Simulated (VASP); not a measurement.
# ScGa3: cell size and functional

How much does the relaxed cell of ScGa3 depend on the functional? The starting structure is a measured crystal structure from the Crystallography Open Database. The first relaxation on each setting starts from this cell expanded by 3 % in volume.

Main program and level: VASP 6.6.1; Kohn-Sham DFT with plane waves and PAW; PBEsol, LDA, PBE, PBEsol + D3(BJ), r2SCAN, r2SCAN + rVV10, vdW-DF-cx and RPBE.

## 1. Starting point

The structure is cubic, space group Pm-3m (No. 221). The conventional cell has a = 4.095 Å, b = 4.095 Å, c = 4.095 Å, α = 90.00°, β = 90.00°, γ = 90.00°. Nearest to Ga lie 8 Ga at 2.90 Å and 4 Sc at 2.90 Å. Nearest to Sc lie 12 Ga at 2.90 Å. Farther neighbours are not listed.

Structure file:

```cif
data_structure
_symmetry_space_group_name_H-M 'P 1'
_symmetry_Int_Tables_number 1
_cell_length_a 4.0950
_cell_length_b 4.0950
_cell_length_c 4.0950
_cell_angle_alpha 90.000
_cell_angle_beta 90.000
_cell_angle_gamma 90.000
_cell_volume 68.67
loop_
_atom_site_label
_atom_site_type_symbol
_atom_site_fract_x
_atom_site_fract_y
_atom_site_fract_z
_atom_site_occupancy
Ga1 Ga 0.50000 0.50000 0.00000 1
Ga2 Ga 0.50000 0.00000 0.50000 1
Ga3 Ga 0.00000 0.50000 0.50000 1
Sc4 Sc 0.00000 0.00000 0.00000 1
```

## 2. Relaxation with PBEsol

PBEsol restores the gradient expansion of exchange and is tuned for the cells of solids. This run starts from the cell of an earlier relaxation, which isn't shown; the restart sets up the plane waves anew.

Contents of INCAR:

```
SYSTEM = ScGa3
PREC = Accurate
ENCUT = 450
EDIFF = 1E-06
NELM = 100
ISMEAR = 1
SIGMA = 0.15
LREAL = .FALSE.
ALGO = Normal
GGA = PS
NBANDS = 31
LASPH = .TRUE.
LORBIT = 11
LWAVE = .FALSE.
LCHARG = .FALSE.
KPAR = 8
IBRION = 2
NSW = 50
ISIF = 3
EDIFFG = -0.006
```

Contents of POSCAR:

```
ScGa3
1.0
    4.0502665639      0.0000000000      0.0000000000
    0.0000000000      4.0502665639      0.0000000000
    0.0000000000      0.0000000000      4.0502665639
Ga Sc
3 1
Direct
    0.5000000000      0.5000000000      0.0000000000
    0.5000000000      0.0000000000      0.5000000000
    0.0000000000      0.5000000000      0.5000000000
    0.0000000000      0.0000000000      0.0000000000
```

Contents of KPOINTS:

```
Automatic mesh
0
Gamma
10 10 10
0 0 0
```

Potentials, in the order of the species: Ga_d and Sc_sv (PBE family, release 64).

On the command line:

```
> mpirun -np 8 vasp_std
```

The log of the run:

```text
[banner, memory and clock lines left out]
running    8 mpi-ranks, on    1 nodes
 distrk:  each k-point on    1 cores,    8 groups
 distr:  one band on    1 cores,    1 groups

 POSCAR found type information on POSCAR GaSc
 POSCAR found :  2 types and       4 ions
|                                                                             |
|           W    W    AA    RRRRR   N    N  II  N    N   GGGG   !!!           |
|           W    W   A  A   R    R  NN   N  II  NN   N  G    G  !!!           |
|           W    W  A    A  R    R  N N  N  II  N N  N  G       !!!           |
|           W WW W  AAAAAA  RRRRR   N  N N  II  N  N N  G  GGG   !            |
|           WW  WW  A    A  R   R   N   NN  II  N   NN  G    G                |
|           W    W  A    A  R    R  N    N  II  N    N   GGGG   !!!           |
|                                                                             |
|     For optimal performance we recommend to set                             |
|       NCORE = 2 up to number-of-cores-per-socket                            |
|     NCORE specifies how many cores store one orbital (NPAR=cpu/NCORE).      |
|     This setting can greatly improve the performance of VASP for DFT.       |
|     The default, NCORE=1 might be grossly inefficient on modern             |
|     multi-core architectures or massively parallel machines. Do your        |
|     Unfortunately you need to use the default for GW and RPA                |
|     calculations (for HF NCORE is supported but not extensively tested      |
|     yet).                                                                   |
|                                                                             |

|                                                                             |
|               ----> ADVICE to this user running VASP <----                  |
|                                                                             |
|     You enforced a specific xc type in the INCAR file but a different       |
|     [... a line on the potential file left out ...]
|     I HOPE YOU KNOW WHAT YOU ARE DOING!                                     |
|                                                                             |

 LDA part: xc-table for (Slater+PW92), standard interpolation
 POSCAR, INCAR and KPOINTS ok, starting setup
 FFT: planning ... GRIDC
 FFT: planning ... GRID_SOFT
 FFT: planning ... GRID
 WAVECAR not read
 entering main loop
       N       E                     dE             d eps       ncg     rms          rms(c)
DAV:   1     0.389075084831E+03    0.38908E+03   -0.21637E+04  3511   0.261E+03
DAV:   2     0.233471476528E+02   -0.36573E+03   -0.35843E+03  3472   0.593E+02
DAV:   3    -0.186763638242E+02   -0.42024E+02   -0.41308E+02  4324   0.172E+02
DAV:   4    -0.199961743751E+02   -0.13198E+01   -0.12684E+01  4407   0.311E+01
DAV:   5    -0.200360257872E+02   -0.39851E-01   -0.39834E-01  4583   0.588E+00    0.891E+00
DAV:   6    -0.189631339798E+02    0.10729E+01   -0.36424E+00  4670   0.162E+01    0.294E+00
DAV:   7    -0.188873956961E+02    0.75738E-01   -0.16879E-01  4050   0.409E+00    0.163E+00
DAV:   8    -0.188626814914E+02    0.24714E-01   -0.55489E-02  4656   0.174E+00    0.209E-01
DAV:   9    -0.188619607438E+02    0.72075E-03   -0.74721E-03  4015   0.102E+00    0.653E-02
DAV:  10    -0.188619210987E+02    0.39645E-04   -0.64820E-04  4807   0.284E-01    0.406E-02
DAV:  11    -0.188619040100E+02    0.17089E-04   -0.17477E-04  4623   0.155E-01    0.615E-03
DAV:  12    -0.188619048888E+02   -0.87878E-06   -0.11180E-05  4363   0.317E-02    0.155E-03
DAV:  13    -0.188619049784E+02   -0.89568E-07   -0.82499E-07  2368   0.937E-03
   1 F= -.18861905E+02 E0= -.18861809E+02  d E =-.188619E+02
 curvature:   0.00 expect dE= 0.000E+00 dE for cont linesearch  0.000E+00
 trial: gam= 0.00000 g(F)=  0.000E+00 g(S)=  0.169E-04 ort = 0.000E+00 (trialstep = 0.100E+01)
 search vector abs. value=  0.169E-04
 reached required accuracy - stopping structural energy minimisation
```

Run time: 8.8 s. Hardware: 8 MPI ranks of Intel Xeon 6975P-C (Granite Rapids), shared host; peak memory 1.7 GiB.

The logs omit lines about the potential files and the build; timing stands in the text.

Parts of OUTCAR (step 2):

```text
ion  position               nearest neighbor table
   1  0.500  0.500  0.000-   2 2.86   3 2.86   4 2.86   2 2.86   3 2.86   2 2.86   4 2.86   2 2.86
                             3 2.86   4 2.86   3 2.86   4 2.86
   2  0.500  0.000  0.500-   1 2.86   3 2.86   4 2.86   1 2.86   4 2.86   1 2.86   3 2.86   1 2.86
                             3 2.86   4 2.86   4 2.86   3 2.86
   3  0.000  0.500  0.500-   1 2.86   2 2.86   4 2.86   1 2.86   4 2.86   2 2.86   4 2.86   4 2.86
                             1 2.86   2 2.86   1 2.86   2 2.86
   4  0.000  0.000  0.000-   1 2.86   2 2.86   3 2.86   2 2.86   3 2.86   1 2.86   3 2.86   3 2.86
                             1 2.86   2 2.86   2 2.86   1 2.86

  LATTYP: Found a simple cubic cell.
 ALAT       =     4.0502665639

 Subroutine GETGRP returns: Found 48 space group operations
 (whereof 48 operations were pure point group operations)

The static configuration has the point symmetry O_h .

 Found     56 irreducible k-points:

   k-points           NKPTS =     56   k-points in BZ     NKDIM =     56   number of bands    NBANDS=     31

   dimension x,y,z NGX =    28 NGY =   28 NGZ =   28
   dimension x,y,z NGXF=    56 NGYF=   56 NGZF=   56

   ENCUT  =  450.0 eV  33.07 Ry    5.75 a.u.   7.01  7.01  7.01*2*pi/ulx,y,z

   NELECT =      50.0000    total number of electrons

 k-points in reciprocal lattice and weights: Automatic mesh
   0.00000000  0.00000000  0.00000000       0.001
   0.10000000  0.00000000  0.00000000       0.006
   0.20000000  0.00000000  0.00000000       0.006
   0.30000000  0.00000000  0.00000000       0.006
   0.40000000  0.00000000  0.00000000       0.006
   0.50000000  0.00000000  0.00000000       0.003
   0.10000000  0.10000000  0.00000000       0.012
   0.20000000  0.10000000  0.00000000       0.024
   0.30000000  0.10000000  0.00000000       0.024
[...]
0.50000000  0.50000000  0.40000000       0.006
   0.50000000  0.50000000  0.50000000       0.001

 average (electrostatic) potential at core
       1 -63.5522       2 -63.5522       3 -63.5522       4 -43.8348

 E-fermi :   6.6613

 k-point     1 :       0.0000    0.0000    0.0000
  band No.  band energies     occupation
    ...
     21       3.4266      2.00000
     22       3.4266      2.00000
     23       4.5820      2.00000
     24       4.5820      2.00000
     25       4.5820      2.00000
     26       8.3995     -0.00000
     27       8.3995     -0.00000
     28       8.3995     -0.00000
     29       9.6969      0.00000
     30      10.3164      0.00000
    ...

 k-point     2 :       0.1000    0.0000    0.0000
  band No.  band energies     occupation
    ...
     21       2.5890      2.00000
     22       3.5049      2.00000
     23       4.6133      2.00000
     24       4.6133      2.00000
     25       5.2572      2.00000
     26       8.3128     -0.00000
     27       8.3128     -0.00000
     28       8.4096     -0.00000
     29       9.5973     -0.00000
     30       9.9610      0.00000
    ...

 k-point     3 :       0.2000    0.0000    0.0000
  band No.  band energies     occupation
    ...
     21       1.3276      2.00000
     22       3.7406      2.00000
     23       4.6927      2.00000
     24       4.6927      2.00000
     25       6.1313      2.00001
     26       8.1494     -0.00000
     27       8.1494     -0.00000
     28       8.4365     -0.00000
     29       8.4488     -0.00000
     30      10.1504      0.00000
    ...

  Total       -0.0216231     -0.0216231     -0.0216231     -0.0000000      0.0000000     -0.0000000
  in kB       -0.5214088     -0.5214088     -0.5214088     -0.0000000      0.0000000     -0.0000000
  external PRESSURE =      -0.5214088 kB  Pullay stress =       0.0000000 kB

  energy-cutoff  :      450.00
  volume of cell :       66.44
      direct lattice vectors                 reciprocal lattice vectors
     4.050266564  0.000000000  0.000000000     0.246897330  0.000000000  0.000000000
     0.000000000  4.050266564  0.000000000     0.000000000  0.246897330  0.000000000
     0.000000000  0.000000000  4.050266564     0.000000000  0.000000000  0.246897330

 POSITION                                       TOTAL-FORCE (eV/Angst)
 -----------------------------------------------------------------------------------
      2.02513      2.02513      0.00000         0.000000      0.000000      0.000000
      2.02513      0.00000      2.02513         0.000000      0.000000      0.000000
      0.00000      2.02513      2.02513         0.000000      0.000000      0.000000
      0.00000      0.00000      0.00000         0.000000      0.000000      0.000000
 -----------------------------------------------------------------------------------
    total drift:                                0.000000      0.000000      0.000000

  FREE ENERGIE OF THE ION-ELECTRON SYSTEM (eV)
  ---------------------------------------------------
  free  energy   TOTEN  =       -18.8619049784 eV

  energy  without entropy=      -18.8616173473  energy(sigma->0) =      -18.86180910

 reached required accuracy - stopping structural energy minimisation

 total charge
# of ion       s       p       d       tot
------------------------------------------
    1        0.943   0.760   9.966  11.669
    2        0.943   0.760   9.966  11.669
    3        0.943   0.760   9.966  11.669
    4        2.178   6.135   1.261   9.573
--------------------------------------------------
tot          5.006   8.414  31.159  44.579

[... 3 further parts left out ...]
```

CONTCAR:

```
ScGa3
   1.00000000000000
     4.0502665639000002    0.0000000000000000    0.0000000000000000
     0.0000000000000000    4.0502665639000002    0.0000000000000000
     0.0000000000000000    0.0000000000000000    4.0502665639000002
  Ga              Sc
     3     1
Direct
     0.5000000000000000    0.5000000000000000    0.0000000000000000
     0.5000000000000000    0.0000000000000000    0.5000000000000000
     0.0000000000000000    0.5000000000000000    0.5000000000000000
     0.0000000000000000    0.0000000000000000    0.0000000000000000
```

The PAW data sets were made with PBE, which is usual practice but a small mismatch for other functionals. The run keeps the 48 symmetry operations of its start, so it cannot find a distortion of lower symmetry.

With PBEsol the relaxed cell holds 16.611 Å³ an atom, -3.24 % against the measured cell, with a = 4.050 Å.

## 3. Relaxation with LDA

LDA, the lowest rung, knows the local density alone. This run starts from the cell of an earlier relaxation, which isn't shown; the restart sets up the plane waves anew.

Changes to INCAR since step 2:

```diff
@@ -9,3 +9,3 @@
 ALGO = Normal
-GGA = PS
+GGA = CA
 NBANDS = 31
```

Contents of POSCAR:

```
ScGa3
1.0
    4.0012830675      0.0000000000      0.0000000000
    0.0000000000      4.0012830675      0.0000000000
    0.0000000000      0.0000000000      4.0012830675
Ga Sc
3 1
Direct
    0.5000000000      0.5000000000      0.0000000000
    0.5000000000      0.0000000000      0.5000000000
    0.0000000000      0.5000000000      0.5000000000
    0.0000000000      0.0000000000      0.0000000000
```

KPOINTS is that of step 2.

Potentials, in the order of the species: Ga_d and Sc_sv (LDA family, release 64).

On the command line:

```
> mpirun -np 8 vasp_std
```

The log of the run:

```text
[banner, memory and clock lines left out]
running    8 mpi-ranks, on    1 nodes
[...]
[... a notice as in an earlier step ...]

 LDA part: xc-table for (Slater(with rela. corr.)+CA(PZ))
 , standard interpolation
 POSCAR, INCAR and KPOINTS ok, starting setup
[...]
entering main loop
       N       E                     dE             d eps       ncg     rms          rms(c)
DAV:   1     0.387054829036E+03    0.38705E+03   -0.21425E+04  3552   0.263E+03
DAV:   2     0.219897324304E+02   -0.36507E+03   -0.35829E+03  3510   0.599E+02
DAV:   3    -0.195686400251E+02   -0.41558E+02   -0.40837E+02  4621   0.176E+02
DAV:   4    -0.208520336460E+02   -0.12834E+01   -0.12513E+01  4653   0.305E+01
[...]
DAV:  11    -0.198288472068E+02    0.24982E-04   -0.22420E-04  4963   0.171E-01    0.129E-02
DAV:  12    -0.198288465428E+02    0.66395E-06   -0.19386E-05  4860   0.449E-02    0.339E-03
DAV:  13    -0.198288464687E+02    0.74158E-07   -0.73287E-07  2431   0.886E-03
   1 F= -.19828846E+02 E0= -.19828930E+02  d E =-.198288E+02
[...]
reached required accuracy - stopping structural energy minimisation
```

Wall time 8.2 s (8 MPI ranks); peak memory 1.6 GiB.

OUTCAR, selected parts (step 3):

```text
  Total       -0.0047532     -0.0047532     -0.0047532     -0.0000000     -0.0000000      0.0000000
  in kB       -0.1188766     -0.1188766     -0.1188766     -0.0000000     -0.0000000      0.0000000
  external PRESSURE =      -0.1188766 kB  Pullay stress =       0.0000000 kB

 POSITION                                       TOTAL-FORCE (eV/Angst)
 -----------------------------------------------------------------------------------
      2.00064      2.00064      0.00000         0.000000      0.000000      0.000000
      2.00064      0.00000      2.00064         0.000000      0.000000      0.000000
      0.00000      2.00064      2.00064         0.000000      0.000000      0.000000
      0.00000      0.00000      0.00000         0.000000      0.000000      0.000000
 -----------------------------------------------------------------------------------
    total drift:                                0.000000      0.000000      0.000000

  FREE ENERGIE OF THE ION-ELECTRON SYSTEM (eV)
  ---------------------------------------------------
  free  energy   TOTEN  =       -19.8288464687 eV

  energy  without entropy=      -19.8290956011  energy(sigma->0) =      -19.82892951

[... 2 parts as in an earlier step ...]

[... 2 further parts left out ...]
[key lines of the parts left out:]
E-fermi :   6.9149
```

With LDA the relaxed cell holds 16.015 Å³ an atom, -6.71 % against the measured cell, with a = 4.001 Å. That is -3.58 % from PBEsol.

## 4. Relaxation with PBE

PBE, the usual starting point, adds the gradient of the density.

Changes to INCAR since step 3:

```diff
@@ -9,3 +9,3 @@
 ALGO = Normal
-GGA = CA
+GGA = PE
 NBANDS = 31
```

Contents of POSCAR:

```
ScGa3
1.0
    4.1355471914      0.0000000000      0.0000000000
    0.0000000000      4.1355471914      0.0000000000
    0.0000000000      0.0000000000      4.1355471914
Ga Sc
3 1
Direct
    0.5000000000      0.5000000000      0.0000000000
    0.5000000000      0.0000000000      0.5000000000
    0.0000000000      0.5000000000      0.5000000000
    0.0000000000      0.0000000000      0.0000000000
```

KPOINTS is that of step 3.

Potentials, in the order of the species: Ga_d and Sc_sv (PBE family, release 64).

On the command line:

```
> mpirun -np 8 vasp_std
```

The log of the run:

```text
[banner, memory and clock lines left out]
running    8 mpi-ranks, on    1 nodes
[...]
[... a notice as in an earlier step ...]

 LDA part: xc-table for (Slater+PW92), standard interpolation
 POSCAR, INCAR and KPOINTS ok, starting setup
[...]
entering main loop
       N       E                     dE             d eps       ncg     rms          rms(c)
DAV:   1     0.401983592121E+03    0.40198E+03   -0.21860E+04  3510   0.259E+03
DAV:   2     0.273378321873E+02   -0.37465E+03   -0.36715E+03  3488   0.605E+02
DAV:   3    -0.164556443821E+02   -0.43793E+02   -0.42858E+02  4200   0.174E+02
DAV:   4    -0.180002442705E+02   -0.15446E+01   -0.15065E+01  4441   0.330E+01
[...]
DAV:  12    -0.169414484618E+02    0.10411E-05   -0.80790E-05  4946   0.765E-02    0.105E-02
DAV:  13    -0.169414460902E+02    0.23716E-05   -0.83157E-06  4139   0.225E-02    0.299E-03
DAV:  14    -0.169414460593E+02    0.30874E-07   -0.58641E-07  2592   0.787E-03
   1 F= -.16941446E+02 E0= -.16940596E+02  d E =-.169414E+02
[... from here on, the cycles between the ionic steps are left out ...]
   2 F= -.16943389E+02 E0= -.16942634E+02  d E =-.194254E-02
   3 F= -.16943427E+02 E0= -.16942662E+02  d E =-.198142E-02
   4 F= -.16943420E+02 E0= -.16942644E+02  d E =-.197363E-02
   5 F= -.16943428E+02 E0= -.16942657E+02  d E =-.198146E-02
[...]
reached required accuracy - stopping structural energy minimisation
```

Run time: 35 s. Hardware: 8 MPI ranks; peak memory 1.9 GiB.

Parts of OUTCAR (step 4):

```text
  Total        0.0053980      0.0053980      0.0053980      0.0000000     -0.0000000      0.0000000
  in kB        0.1236115      0.1236115      0.1236115      0.0000000     -0.0000000      0.0000000
  external PRESSURE =       0.1236115 kB  Pullay stress =       0.0000000 kB

 POSITION                                       TOTAL-FORCE (eV/Angst)
 -----------------------------------------------------------------------------------
      2.06031      2.06031      0.00000         0.000000      0.000000      0.000000
      2.06031      0.00000      2.06031        -0.000000     -0.000000      0.000000
     -0.00000      2.06031      2.06031        -0.000000     -0.000000      0.000000
      0.00000      0.00000      0.00000         0.000000      0.000000      0.000000
 -----------------------------------------------------------------------------------
    total drift:                                0.000000      0.000000     -0.000000

  FREE ENERGIE OF THE ION-ELECTRON SYSTEM (eV)
  ---------------------------------------------------
  free  energy   TOTEN  =       -16.9434275166 eV

  energy  without entropy=      -16.9411170850  energy(sigma->0) =      -16.94265737

[... 2 parts as in an earlier step ...]

[... 2 further parts left out ...]
[key lines of the parts left out:]
E-fermi :   6.3241
```

With PBE the relaxed cell holds 17.491 Å³ an atom, +1.89 % against the measured cell, with a = 4.121 Å. That is +5.30 % from PBEsol.

(Part 1 of 2 ends here.)

[Lines on the potential files, build, host, timing and source positions are cut from VASP's logs without a mark.]

[Logs are printed without paths, hosts, clocks, repeated set-up lines and the standing remarks that a program may print on its own settings, such as how far it seeks lower states.]

[Hosts, paths, dates, database ids (printed as entryN), source tags and the programs' standing remarks are cut or masked in the printed files.]
